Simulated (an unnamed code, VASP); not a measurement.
# Te2Pd (Merenskyite): VASP beside the unnamed code, part 3 of 3

Wanted: the spread between two codes on one cell, functional and k mesh. The cell is taken from a series of VASP runs on this material, whose earlier steps may have relaxed, scaled or displaced it; both programs get it as it stands.

VASP 6.6.1 and the unnamed code.

So far: Starting point; the unnamed code: zone-centre phonons, LDA; VASP: zone-centre phonons, LDA; Differences.

**5. VASP: zone-centre phonons, PBEsol with D3(BJ)**

Level of this step: PBEsol with D3(BJ); plane waves and PAW (Te, Pd) (VASP).

Second derivatives magnify differences that forces hide, and they need a tight electronic threshold. The cell compared in this pair holds 68.29 Å³, against 72.33 Å³ for the pair before.

Input file INCAR:

```
SYSTEM = Te2Pd
PREC = Accurate
ENCUT = 450
EDIFF = 1E-08
NELM = 100
ISMEAR = 1
SIGMA = 0.15
LREAL = .FALSE.
ALGO = Normal
GGA = PS
IVDW = 12
NBANDS = 17
LORBIT = 11
LWAVE = .FALSE.
LCHARG = .FALSE.
KPAR = 2
IBRION = 6
NFREE = 2
POTIM = 0.015
NSW = 1
ISIF = 2
```

Input file POSCAR:

```
Te2Pd
1.0
    3.9905398537      0.0000000000      0.0000000000
   -1.9952699269      3.4559088882      0.0000000000
    0.0000000000      0.0000000000      4.9519257191
Te Pd
2 1
Direct
    0.6666666667      0.3333333333      0.7259750897
    0.3333333333      0.6666666667      0.2740249103
    0.0000000000      0.0000000000      0.0000000000
```

Input file KPOINTS:

```
Automatic mesh
0
Gamma
10 10 8
0 0 0
```

PAW data sets: Te and Pd (PBE family, release 64).

The run is started by

```bash
> mpirun -np 2 vasp_std
```

Numbers of over 12 decimals in the logs are rounded to 6 here.

The log of the run:

```text
[banner, memory and clock lines left out]
running    2 mpi-ranks, on    1 nodes
[...]
|                                                                             |
|               ----> ADVICE to this user running VASP <----                  |
|                                                                             |
|     You enforced a specific xc type in the INCAR file but a different       |
|     [... a line on the potential file left out ...]
|     I HOPE YOU KNOW WHAT YOU ARE DOING!                                     |
|                                                                             |

 LDA part: xc-table for (Slater+PW92), standard interpolation
 POSCAR, INCAR and KPOINTS ok, starting setup
[...]
entering main loop
       N       E                     dE             d eps       ncg     rms          rms(c)
DAV:   1     0.964888482813E+02    0.96489E+02   -0.85282E+03  3204   0.980E+02
DAV:   2    -0.104470581438E+02   -0.10694E+03   -0.10405E+03  3903   0.200E+02
DAV:   3    -0.143337253885E+02   -0.38867E+01   -0.38618E+01  3881   0.392E+01
DAV:   4    -0.143827997951E+02   -0.49074E-01   -0.49046E-01  4065   0.475E+00
[...]
DAV:  16    -0.140843216488E+02   -0.16285E-07   -0.26865E-09  1831   0.540E-04    0.510E-04
DAV:  17    -0.140843216631E+02   -0.14349E-07   -0.16054E-09  1793   0.305E-04    0.714E-05
DAV:  18    -0.140843216652E+02   -0.20962E-08   -0.20945E-10  1775   0.920E-05
   1 F= -.15685971E+02 E0= -.15685142E+02  d E =-.248637E-02
[... from here on, the cycles between the ionic steps are left out ...]
   2 F= -.15685530E+02 E0= -.15684725E+02  d E =-.241535E-02
   3 F= -.15685530E+02 E0= -.15684725E+02  d E =-.241536E-02
   4 F= -.15685195E+02 E0= -.15684300E+02  d E =-.268766E-02
   5 F= -.15685165E+02 E0= -.15684425E+02  d E =-.222122E-02
   6 F= -.15684808E+02 E0= -.15683980E+02  d E =-.248387E-02
   7 F= -.15684808E+02 E0= -.15683980E+02  d E =-.248387E-02
   8 F= -.15684981E+02 E0= -.15684153E+02  d E =-.248532E-02
   9 F= -.15684981E+02 E0= -.15684153E+02  d E =-.248533E-02
 Finite differences progress:
  Degree of freedom:   4/  4
  Displacement:        2/  2
  Total:               8/  8
```

Parts of OUTCAR (step 5):

```text
 Edisp (eV)   -1.60165

 Edisp (eV)   -1.60165

  Total      -0.00053    -0.00053     0.00084     0.00000    -0.00000    -0.00000
  in kB      -0.01232    -0.01232     0.01975     0.00000    -0.00000    -0.00000
  external pressure =       -0.00 kB  Pullay stress =        0.00 kB

 POSITION                                       TOTAL-FORCE (eV/Angst)
 -----------------------------------------------------------------------------------
      1.99527      1.15197      3.59497         0.000000     -0.000000     -0.065616
     -0.00000      2.30394      1.35695        -0.000000      0.000000     -0.066155
      0.00000      0.00000     -0.01500        -0.000000      0.000000      0.131771
 -----------------------------------------------------------------------------------
    total drift:                               -0.000000      0.000000      0.000270

  FREE ENERGIE OF THE ION-ELECTRON SYSTEM (eV)
  ---------------------------------------------------
  free  energy   TOTEN  =       -15.6849811808 eV

  energy  without entropy=      -15.6824958535  energy(sigma->0) =      -15.68415274

[... 1 part as in an earlier step ...]

[... 2 further parts left out ...]
[key lines of the parts left out:]
E-fermi :   9.0394
```

The last energy, forces, stress and levels in OUTCAR belong to the last displaced cell, not to the cell of POSCAR.

**6. The unnamed code: zone-centre phonons, PBEsol with D3(BJ)**

The same cell, functional, mesh and smearing now go to the unnamed code, which takes its cutoff from its data sets.

The cell is taken from a series of VASP runs on this material, whose earlier steps may have relaxed, scaled or displaced it; both programs get it as it stands.

Input file input.yaml:

```yaml
crystal:
  lattice:
    - [3.9905398537, 0.0, 0.0]
    - [-1.9952699269, 3.4559088882, 0.0]
    - [0.0, 0.0, 4.9519257191]
  atoms:
    - { symbol: Te, position: [0.6666666667, 0.3333333333, 0.7259750897] }
    - { symbol: Te, position: [0.3333333333, 0.6666666667, 0.2740249103] }
    - { symbol: Pd, position: [0.0, 0.0, 0.0] }
hamiltonian:
  xc: pbesol
  pseudopotentials: { kind: paw }
  dispersion: d3bj
kpoints:
  mp_grid: { grid: [10, 10, 8] }
scf:
  occupations: { method: methfessel_paxton, width: 0.15 }
phonons:
  method: dfpt
  qpoints: [[0, 0, 0]]
```

The run is started by

```bash
> dft run input.yaml --threads 4 --pin off --max-ram 9216MiB --backend cpu --events-out ev --progress --plain --runs-dir out
```

The log of the run:

```text
[...]
Crystal: 3 atoms, lattice volume = 68.292 Å³
Basis set: ecut = 420 eV, 1373 PW (Γ), exchange–correlation on 54×54×72 points (8 copies of the dense FFT grid, shifted against one another)
Bands: 30, of which v1, the nominal top of the filled ones, is band 25 counted from 1 (24 counted from 0)
Symmetry: 12 space group operations
k-points: 227 of 800 (irreducible under 2 space group operations, time reversal used)
[...]
ASR residual per site (eV/Å²): 1.26e-4 1.26e-4 5.33e-5
  Γ frequencies (cm⁻¹): 0.00 0.00 0.00 74.73 74.73 142.97 178.42 193.38 193.38
[...]
--- Phonons (arbitrary-q DFPT): 1 explicit q-point ---
[...]
[key lines of the parts left out:]
SCF converged after 10 iterations
Free energy (F): -20712.337021 eV
Fermi energy:    13.991281 eV
```

Run time: 50 s. Hardware: 4 threads of Arm Neoverse V2, shared host; peak memory 1.6 GiB.

**7. Side by side**

What differs besides the data sets and the points named for the pairs above, as far as they apply: the unnamed code makes its cores anew for this functional, VASP keeps those of its PBE data sets; VASP leaves aspherical gradient terms in its spheres out (LASPH is not set), the unnamed code keeps them; the unnamed code takes the dispersion share of the force constants at frozen C6 weights, VASP differentiates the full forces; VASP uses finite displacements, the unnamed code perturbation theory. Total energies have different zeros and are not compared.

Compared:

| quantity | unnamed code | VASP | difference |
| --- | --- | --- | --- |
| optical mode 1 to 2 (cm⁻¹) | 74.7 | 75.6 | -1.10 % |
| optical mode 3 (cm⁻¹) | 143.0 | 143.6 | -0.42 % |
| optical mode 4 (cm⁻¹) | 178.4 | 178.3 | +0.05 % |
| optical mode 5 to 6 (cm⁻¹) | 193.4 | 193.4 | +0.00 % |

Modes are paired by rising frequency and degeneracy, not by their patterns, so a pair may still set unlike modes beside each other.

**8. Results**

```yaml
r_m_s_difference_of_the_optical_zone_centre_modes_each_program_s_sorted_by_frequency_zone_centre_phonons_lda: 0.29 cm⁻¹
r_m_s_difference_of_the_optical_zone_centre_modes_each_program_s_sorted_by_frequency_zone_centre_phonons_pbesol_with_d3_bj: 0.54 cm⁻¹
difference_in_optical_mode_1_to_2_zone_centre_phonons_pbesol_with_d3_bj: -1.1 %
```

The r.m.s. difference of the optical zone-centre modes, each program's sorted by frequency is 0.29 cm⁻¹ (zone-centre phonons, LDA). Among the rows given in per cent, the largest difference of the zone-centre phonons, PBEsol with D3(BJ) pair is in optical mode 1 to 2, -1.1 %. Such differences can come from data sets, numerical settings and the points named under the comparisons, not from the functional's error against experiment.

[Lines on the potential files, build, host, timing and source positions are cut from VASP's logs without a mark.]

[Logs are printed without paths, hosts, clocks, repeated set-up lines and the standing remarks that a program may print on its own settings, such as how far it seeks lower states.]

[Hosts, paths, dates, database ids (printed as entryN), source tags and the programs' standing remarks are cut or masked in the printed files.]
